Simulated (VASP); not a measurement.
# SrTl (P4/mmm) in VASP: notebook

SrTl is run at these levels: PBEsol; tasks: single point.

All numbers are computed with VASP 6.6.1; they aren't measurements. Logs are shortened: lines on timing, memory, paths and dates and some standing lists are left out, and cuts for length are marked.

### Step 1. The cell of the first run

The structure is tetragonal, space group P4/mmm (No. 123). The conventional cell has a = 3.972 Å, b = 3.972 Å, c = 3.911 Å, α = 90.00°, β = 90.00°, γ = 90.00°. Sr (site symmetry 4/mmm) has 8 Tl at 3.42 Å and 6 Sr at 3.91 to 3.97 Å within 4.5 Å. Within 4.5 Å of Tl (site symmetry 4/mmm) lie 8 Sr at 3.42 Å and 6 Tl at 3.91 to 3.97 Å.

### Step 2. Single point, PBEsol (strain -0.015 along x and y, -0.030 along z)

INCAR

```
SYSTEM = SrTl
ALGO     = Fast           ! electronic algorithm
EDIFF    = 1E-7           ! SCF threshold, eV
ENCUT    = 520            ! plane-wave cutoff, eV
GGA      = PS             ! functional
ISIF     = 2              ! what is computed and relaxed
ISMEAR   = 0              ! smearing method
LASPH    = .True.         ! aspherical terms in the spheres
LCHARG   = .False.        ! write CHGCAR
LREAL    = .False.        ! projectors in reciprocal space
LWAVE    = .False.        ! write WAVECAR
NBANDS   = 18             ! bands
NELM     = 60             ! most SCF steps
PREC     = Accurate       ! precision mode
SIGMA    = 0.15           ! smearing width, eV
```

KPOINTS

```
k-points
0
Gamma
  12 12 12
  0 0 0
```

POSCAR

```
SrTl
1.0
    3.9715200000      0.0000000000      0.0000000000
    0.0000000000      3.9715200000      0.0000000000
    0.0000000000      0.0000000000      3.9110400000
Sr Tl
1 1
Direct
    0.0000000000      0.0000000000      0.0000000000
    0.5000000000      0.5000000000      0.5000000000
```

Potentials or basis: VASP PAW PBE potentials, release 64 (Sr_sv, Tl_d).

The run is started by

```sh
$ cat potpaw_PBE.64/Sr_sv/POTCAR potpaw_PBE.64/Tl_d/POTCAR > POTCAR
$ mpirun -np 1 vasp_std > vasp.out
```

OUTCAR:

```text
SYSTEM = SrTl
   EDIFF = 1E-7
   ENCUT = 520
   GGA = PS
   ISIF = 2
   ISMEAR = 0
   LASPH = .True.
   LREAL = .False.
   NELM = 60
   PREC = Accurate

 ion  position               nearest neighbor table
   1  0.000  0.000  0.000-   2 3.42   2 3.42   2 3.42   2 3.42   2 3.42   2 3.42   2 3.42   2 3.42

   2  0.500  0.500  0.500-   1 3.42   1 3.42   1 3.42   1 3.42   1 3.42   1 3.42   1 3.42   1 3.42

  LATTYP: Found a simple tetragonal cell.
 ALAT       =     3.9715200000
 C/A-ratio  =     0.9847715736

  Lattice vectors:

 A1 = (   3.9715200000,   0.0000000000,   0.0000000000)
 A2 = (   0.0000000000,   3.9715200000,   0.0000000000)
 A3 = (   0.0000000000,   0.0000000000,   3.9110400000)

Analysis of symmetry for initial positions (statically):
=====================================================================
 Subroutine PRICEL returns:
 Original cell was already a primitive cell.

 Routine SETGRP: Setting up the symmetry group for a
 simple tetragonal supercell.

 Subroutine GETGRP returns: Found 16 space group operations
 (whereof 16 operations were pure point group operations)
 out of a pool of 16 trial point group operations.

The static configuration has the point symmetry D_4h.

Analysis of symmetry for dynamics (positions and initial velocities):
=====================================================================
 Subroutine PRICEL returns:
 Original cell was already a primitive cell.

 Routine SETGRP: Setting up the symmetry group for a
 simple tetragonal supercell.

 Subroutine GETGRP returns: Found 16 space group operations
 (whereof 16 operations were pure point group operations)
 out of a pool of 16 trial point group operations.

The dynamic configuration has the point symmetry D_4h.

 Subroutine INISYM returns: Found 16 space group operations
 (whereof 16 operations are pure point group operations),
 and found     1 'primitive' translations

----------------------------------------------------------------------------------------

                                     Primitive cell

  volume of cell :      61.6887

  direct lattice vectors                    reciprocal lattice vectors
     3.971520000  0.000000000  0.000000000     0.251792764  0.000000000  0.000000000
     0.000000000  3.971520000  0.000000000     0.000000000  0.251792764  0.000000000
     0.000000000  0.000000000  3.911040000     0.000000000  0.000000000  0.255686467

  length of vectors
     3.971520000  3.971520000  3.911040000     0.251792764  0.251792764  0.255686467

[... 76 lines left out ...]
   LSORBIT =      F    spin-orbit coupling
   LASPH  =      T    aspherical Exc in radial PAW
   ENCUT  =  520.0 eV  38.22 Ry    6.18 a.u.   7.38  7.38  7.27*2*pi/ulx,y,z
   NELM   =     60;   NELMIN=  2; NELMDL= -5     # of ELM steps
   EDIFF  = 0.1E-06   stopping-criterion for ELM
   LREAL  =      F    real-space projection
   EDIFFG = 0.1E-05   stopping-criterion for IOM
   NSW    =      0    number of steps for IOM
   IBRION =     -1    ionic relax: 0-MD 1-quasi-New 2-CG
   NFREE  =      0    steps in history (QN), initial steepest desc. (CG)
   ISIF   =      2    stress and relaxation
   ISYM   =      2    0-nonsym 1-usesym 2-fastsym
   POTIM  = 0.5000    time-step for ionic-motion
   TEBEG  =    0.0;   TEEND  =   0.0 temperature during run
   PSTRESS=    0.0 pullay stress
   NELECT =      23.0000    total number of electrons
   NUPDOWN=      -1.0000    fix difference up-down
   EMIN   =  10.00;   EMAX   =-10.00  energy-range for DOS
   EFERMI =   0.00;   METHOD = LEGACY
   ISMEAR =     0;   SIGMA  =   0.15  broadening in eV -4-tet -1-fermi 0-gaus
   EFERMI_NEDOS =   21; number of points for ismear=-14 and -15
   IALGO  =     68    algorithm
   IMIX   =      4    mixing-type and parameters
     AMIX     =   0.40;   BMIX     =  1.00
     AMIX_MAG =   1.60;   BMIX_MAG =  1.00
  volume/ion in A,a.u.               =      30.84       208.15
  Fermi-wavevector in a.u.,A,eV,Ry     =   1.178281  2.226628 18.889594  1.388346
  Thomas-Fermi vector in A             =   2.314613
   LORBIT       =      0    0 simple, 1 ext, 2 COOP (PROOUT), +10 PAW based schemes
   GGA     = PS    functional components
   LHFCALC =     F    Hartree Fock is set to
   AEXX    =    0.0000 exact exchange contribution
   IVDW    =     0    specifies the selected vdW correction
   LEPSILON=     F    determine dielectric tensor
   LRPA    =     F    only Hartree local field effects (RPA)
 non-spin polarized calculation
 RMM-DIIS sequential band-by-band and
 Gauss-broadening in eV      SIGMA  =   0.15
  energy-cutoff  :      520.00
  volume of cell :       61.69
 maximum number of plane-waves:      1703
 NGX is ok and might be reduce to    30
   NGX = 15   NGY = 15   NGZ = 15

 number of electron      23.0000001 magnetization

 Free energy of the ion-electron system (eV)
  ---------------------------------------------------
  ext. energy  EPLUGINS =         0.00000000
  ---------------------------------------------------
  free energy    TOTEN  =        -5.39822649 eV

  energy without entropy =       -5.38283844  energy(sigma->0) =       -5.39053246

 E-fermi :   4.7491     XC(G=0):  -9.7168

 val. band max:        4.7434720811   @ k =   0.5000   0.2500   0.1667
 cond. band min:       4.7596372082   @ k =   0.3333   0.0833   0.2500
 fundamental gap:      0.0161651271
 Fermi energy:         4.7491129085

 k-point     1 :       0.0000    0.0000    0.0000
  band No.  band energies     occupation
      1     -30.8427      2.00000
      2     -12.8201      2.00000
      3     -12.8201      2.00000
      4     -12.8074      2.00000
      5      -6.7638      2.00000
      6      -6.7536      2.00000
[... 481 lines left out ...]
      5      -6.7193      2.00000
      6      -6.6858      2.00000
[... 10 lines left out ...]
     17      10.5716      0.00000
     18      11.3942      0.00000

 [... further k-points ...]
[... 5 lines left out ...]
  --------------------------------------------------------------------------------------
  -------------------------------------------------------------------------------------
  Total        0.6266033      0.6266033      0.7434420      0.0000000     -0.0000000      0.0000000
  in kB       16.2741187     16.2741187     19.3086509      0.0000000     -0.0000000      0.0000000
  external PRESSURE =      17.2856295 kB  Pullay stress =       0.0000000 kB

 VOLUME and BASIS-vectors are now :
 -----------------------------------------------------------------------------
  energy-cutoff  :      520.00
  volume of cell :       61.69
      direct lattice vectors                 reciprocal lattice vectors
     3.971520000  0.000000000  0.000000000     0.251792764  0.000000000  0.000000000
     0.000000000  3.971520000  0.000000000     0.000000000  0.251792764  0.000000000
     0.000000000  0.000000000  3.911040000     0.000000000  0.000000000  0.255686467

 POSITION                                       TOTAL-FORCE (eV/Angst)
 -----------------------------------------------------------------------------------
      0.00000      0.00000      0.00000         0.000000      0.000000      0.000000
      1.98576      1.98576      1.95552         0.000000      0.000000      0.000000
 -----------------------------------------------------------------------------------
    total drift:                                0.000000      0.000000      0.000000

  FREE ENERGIE OF THE ION-ELECTRON SYSTEM (eV)
  ---------------------------------------------------
  free  energy   TOTEN  =        -5.3982264899 eV

  energy  without entropy=       -5.3828384374  energy(sigma->0) =       -5.39053246
```

OSZICAR:

```text
N       E                     dE             d eps       ncg     rms          rms(c)
DAV:   1     0.110447460936E+03    0.11045E+03   -0.11840E+04  7072   0.117E+03
DAV:   2    -0.208729583087E+01   -0.11253E+03   -0.11062E+03  8106   0.257E+02
DAV:   3    -0.546489598439E+01   -0.33776E+01   -0.33583E+01 11206   0.350E+01
DAV:   4    -0.551867925050E+01   -0.53783E-01   -0.53717E-01  8854   0.364E+00
DAV:   5    -0.551942687319E+01   -0.74762E-03   -0.74754E-03  9734   0.411E-01    0.190E+01
RMM:   6    -0.541706980942E+01    0.10236E+00   -0.20053E-01  7376   0.294E+00    0.107E+01
RMM:   7    -0.540043853830E+01    0.16631E-01   -0.11834E-01  7867   0.274E+00    0.858E-01
RMM:   8    -0.539782579733E+01    0.26127E-02   -0.21270E-02  8771   0.939E-01    0.142E-01
RMM:   9    -0.539811438951E+01   -0.28859E-03   -0.26388E-03 10218   0.236E-01    0.986E-02
RMM:  10    -0.539820123496E+01   -0.86845E-04   -0.58042E-04 11480   0.940E-02    0.514E-02
RMM:  11    -0.539821608391E+01   -0.14849E-04   -0.14784E-04 10740   0.541E-02    0.433E-02
RMM:  12    -0.539822303008E+01   -0.69462E-05   -0.50256E-05 11605   0.273E-02    0.651E-03
RMM:  13    -0.539822490399E+01   -0.18739E-05   -0.15019E-05 11622   0.168E-02    0.513E-03
RMM:  14    -0.539822583687E+01   -0.93289E-06   -0.61540E-06 11099   0.984E-03    0.933E-04
RMM:  15    -0.539822616832E+01   -0.33145E-06   -0.24149E-06  9611   0.563E-03    0.147E-03
RMM:  16    -0.539822640883E+01   -0.24051E-06   -0.10294E-06  8082   0.400E-03    0.478E-04
RMM:  17    -0.539822648986E+01   -0.81026E-07   -0.46706E-07  7193   0.256E-03
   1 F= -.53982265E+01 E0= -.53905325E+01  d E =-.153881E-01
```

Wall time 96 s (1 thread of Intel Xeon 6975P-C (Granite Rapids), shared host); peak memory 0.35 GiB.

What came out:

* Free energy: -5.3982 eV
* Pressure: 1.7 GPa
* Band gap on the k mesh: zero (an odd number of electrons rules out a gap without spin polarisation)

Caveat: the cell differs from its parent crystal (strain -0.015 along x and y, -0.030 along z); the PAW data sets were made with another functional, which shifts forces and pressure a little; spin-orbit coupling is left out, which moves the levels of the heavy elements.

### Step 3. Single point, PBEsol (strain -0.030 along x and y, +0.015 along z)

INCAR

```
PREC = Accurate
ENCUT = 520
EDIFF = 1E-6
ISMEAR = 0
SIGMA = 0.15
LREAL = False
LASPH = True
NELM = 80
ALGO = Fast
ISIF = 2
LWAVE = False
LCHARG = False
GGA = PS
NBANDS = 18
```

KPOINTS

```
regular mesh
0
Gamma
  12 12 12
```

POSCAR

```
SrTl
1.0
    3.9110400000      0.0000000000      0.0000000000
    0.0000000000      3.9110400000      0.0000000000
    0.0000000000      0.0000000000      4.0924800000
Sr Tl
1 1
Direct
    0.0000000000      0.0000000000      0.0000000000
    0.5000000000      0.5000000000      0.5000000000
```

Potentials or basis: VASP PAW PBE potentials, release 64 (Sr_sv, Tl_d).

The run is started by

```sh
$ cat potpaw_PBE.64/Sr_sv/POTCAR potpaw_PBE.64/Tl_d/POTCAR > POTCAR
$ mpirun -np 1 vasp_std > vasp.out
```

Wall time 77 s (1 thread of Intel Xeon 6975P-C (Granite Rapids), shared host); peak memory 0.35 GiB.

It converged, with:

* Free energy: -5.4034 eV
* Pressure: 1.2 GPa
* Band gap on the k mesh: zero (an odd number of electrons rules out a gap without spin polarisation)

Stress tensor (GPa, compression positive):
```
1.42 0.00 0.00
0.00 1.42 0.00
0.00 0.00 0.77
```

Levels at points of the mesh, in eV from the Fermi level:
| k point | band 7 | band 8 | band 9 | band 10 | band 11 | band 12 | band 13 | band 14 | band 15 | band 16 |
| --- | --- | --- | --- | --- | --- | --- | --- | --- | --- | --- |
| (0.00, 0.00, 0.00) | -11.34 | -11.34 | -11.32 | -8.08 | 1.15 | 1.23 | 2.54 | 3.27 | 3.27 | 4.85 |
| (0.50, 0.00, 0.00) | -11.36 | -11.33 | -11.28 | -6.35 | -3.07 | 1.23 | 1.60 | 1.87 | 5.17 | 6.37 |
| (0.50, 0.50, 0.00) | -11.41 | -11.36 | -11.18 | -5.88 | -0.76 | -0.76 | 1.15 | 3.59 | 3.59 | 4.49 |
| (0.00, 0.00, 0.50) | -11.35 | -11.32 | -11.32 | -6.58 | -3.14 | 1.49 | 1.79 | 1.79 | 5.37 | 5.67 |
| (0.50, 0.00, 0.50) | -11.39 | -11.39 | -11.20 | -6.11 | -0.96 | -0.76 | 0.93 | 3.85 | 4.04 | 5.01 |
| (0.50, 0.50, 0.50) | -11.39 | -11.20 | -11.17 | -4.63 | -1.57 | -1.57 | -1.55 | 4.54 | 4.64 | 4.64 |

Caveat: the cell differs from its parent crystal (strain -0.030 along x and y, +0.015 along z); the PAW data sets were made with another functional, which shifts forces and pressure a little; spin-orbit coupling is left out, which moves the levels of the heavy elements.

### Step 4. Single point, PBEsol (strain -0.030 along x and y, +0.030 along z)

INCAR

```
SYSTEM = SrTl
ALGO = Fast
EDIFF = 1E-7
ENCUT = 520
GGA = PS
ISIF = 2
ISMEAR = 0
LASPH = .TRUE.
LCHARG = .FALSE.
LREAL = .FALSE.
LWAVE = .FALSE.
NBANDS = 18
NELM = 60
PREC = Accurate
SIGMA = 0.15
```

KPOINTS

```
k-points
0
G
  12 12 12
  0 0 0
```

Edit POSCAR of step 3 so:

```diff
@@ -4,3 +4,3 @@
     0.0000000000      3.9110400000      0.0000000000
-    0.0000000000      0.0000000000      4.0924800000
+    0.0000000000      0.0000000000      4.1529600000
 Sr Tl
```

The run is started by

```sh
$ cat potpaw_PBE.64/Sr_sv/POTCAR potpaw_PBE.64/Tl_d/POTCAR > POTCAR
$ mpirun -np 1 vasp_std > vasp.out
```

Run time: 99 s. Hardware: 1 thread of Intel Xeon 6975P-C (Granite Rapids), shared host; peak memory 0.35 GiB.

The run converged. Its results:

* Free energy: -5.4063 eV
* Pressure: 0.7 GPa
* Band gap on the k mesh: zero (an odd number of electrons rules out a gap without spin polarisation)

Stress tensor (GPa, compression positive):
```
1.00 0.00 0.00
0.00 1.00 0.00
0.00 0.00 0.13
```

Levels at points of the mesh, in eV from the Fermi level:
| k point | band 9 | band 10 | band 11 | band 12 | band 13 | band 14 |
| --- | --- | --- | --- | --- | --- | --- |
| (0.00, 0.00, 0.00) | -11.30 | -8.03 | 1.13 | 1.25 | 2.36 | 3.31 |
| (0.50, 0.00, 0.00) | -11.26 | -6.31 | -3.03 | 1.12 | 1.61 | 1.94 |
| (0.50, 0.50, 0.00) | -11.16 | -5.80 | -0.73 | -0.73 | 1.18 | 3.49 |
| (0.00, 0.00, 0.50) | -11.30 | -6.61 | -3.13 | 1.48 | 1.85 | 1.85 |
| (0.50, 0.00, 0.50) | -11.19 | -6.10 | -1.00 | -0.74 | 0.89 | 3.83 |
| (0.50, 0.50, 0.50) | -11.16 | -4.64 | -1.53 | -1.53 | -1.50 | 4.46 |

Caveat: the cell differs from its parent crystal (strain -0.030 along x and y, +0.030 along z); the PAW data sets were made with another functional, which shifts forces and pressure a little; spin-orbit coupling is left out, which moves the levels of the heavy elements.

### Step 5. The runs side by side

| cell | further INCAR settings | gap on the mesh (eV) | pressure (GPa) |
| --- | --- | --- | --- |
| a = 3.972, b = 3.972, c = 3.911 Å, 2 atoms | ALGO = Fast; EDIFF = 1e-07; NBANDS = 18 | none | 1.7 |
| a = 3.911, b = 3.911, c = 4.092 Å, 2 atoms | ALGO = Fast; EDIFF = 1e-06; NBANDS = 18 | none | 1.2 |
| a = 3.911, b = 3.911, c = 4.153 Å, 2 atoms | ALGO = Fast; EDIFF = 1e-07; NBANDS = 18 | none | 0.7 |

Alike in all rows: task single point; level PBEsol; potentials or basis VASP PAW PBE potentials, release 64 (Sr_sv, Tl_d); no spin polarisation; k mesh 12 × 12 × 12; cutoff (eV) 520; smearing gaussian 0.15 eV.

Caveats: the PAW data sets were made with another functional, which shifts forces and pressure a little; spin-orbit coupling is left out, which moves the levels of the heavy elements.

Total energies depend on the potentials used, so only differences within one code and one set of settings carry meaning.

The gap in the log of VASP goes by the Fermi energy; the results here count the filled bands.